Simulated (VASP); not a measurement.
## SiC (Moissanite 3C): pressure against volume, fitted and tested on a withheld row

System: SiC (Moissanite 3C), 1 Si and 1 C in the cell, space group F-43m. From the study “A VASP study of SiC (Moissanite 3C) (PBE): structure first, properties next”.

Method: PBE; plane waves and PAW (Si, C) (VASP 6.6.1). Settings shared by all rows: PAW datasets (Si, C), PAW release PBE 64, 9×9×9 k-mesh, ENCUT 520 eV, ISMEAR 0, SIGMA 0.05 eV. The other levels ran on the cell relaxed with PBE, and without spin-orbit coupling unless named. Semilocal functionals usually underestimate gaps. No search among competing phases was made, and a listed structure need not be the one stable at ambient conditions. All values are for a static lattice at zero temperature.

Each row is one run; the cell is scaled evenly and the fractional positions agree within 0.0002.

Computed values, one withheld:

```csv
volume (Å³/atom),pressure (GPa)
9.8693,14.83
10.079,?
10.289,4.47
10.499,0.00
10.709,-4.04
10.919,-7.71
11.129,-11.03
```

Q: Choose a law, fit it, and give the withheld pressure (volume = 10.079 Å³/atom).

**Law.** The bulk modulus is B = −dP/d ln V, and it changes with volume, so the pressure is fitted as a parabola in u = ln(V/10.499). In symbols, P = c0 + c1 u + c2 u², with pressure in GPa.

**Fit.** Least squares on 6 rows gives c0 = 0.0054067, c1 = -213.571 and c2 = 420.

```csv
volume (Å³/atom),u,computed,fit,computed − fit
9.8693,-0.061851,14.83,14.822,0.008
10.289,-0.020205,4.47,4.492,-0.022
10.499,0,0.00,0.005,-0.005
10.709,0.019804,-4.04,-4.060,0.020
10.919,0.039224,-7.71,-7.726,0.016
11.129,0.058274,-11.03,-11.014,-0.016
```

At V = 10.499, where u = 0, the slope gives B = −dP/d ln V = 214 GPa. The fit crosses zero pressure at u = 2.5e-5, V = 10.5 Å³/atom.

**Prediction.** At volume = 10.079 Å³/atom, u = -0.040826, so the law predicts 9.425 GPa. The computed value is 9.39 GPa, 0.035 below the prediction (0.4 % of it). The row lies between fitted rows, so this is an interpolation. The miss is 2.2 times the rms residual of the fit, 0.016.

Wall times in the study that this comes from, which may hold more runs than are used here (VASP, SCF, PBE, SiC, 2 atoms, k-mesh 9×9×9, cutoff 520 eV): 5 runs, 4.6 to 5 s each, on 2 MPI ranks of AMD EPYC 7R43 (Zen 3), shared host.

[Lines on the potential files, build, host, timing and source positions are cut from VASP's logs without a mark.]

[Logs are printed without paths, hosts, clocks, repeated set-up lines and the standing remarks that a program may print on its own settings, such as how far it seeks lower states.]

[Hosts, paths, dates, database ids (printed as entryN), source tags and the programs' standing remarks are cut or masked in the printed files.]

[A measured line is paired with the nearest computed mode of its activity, which favours agreement.]

[In band tables of VASP the shares of atoms and orbitals are scaled to a sum of 1 inside the atoms' spheres.]
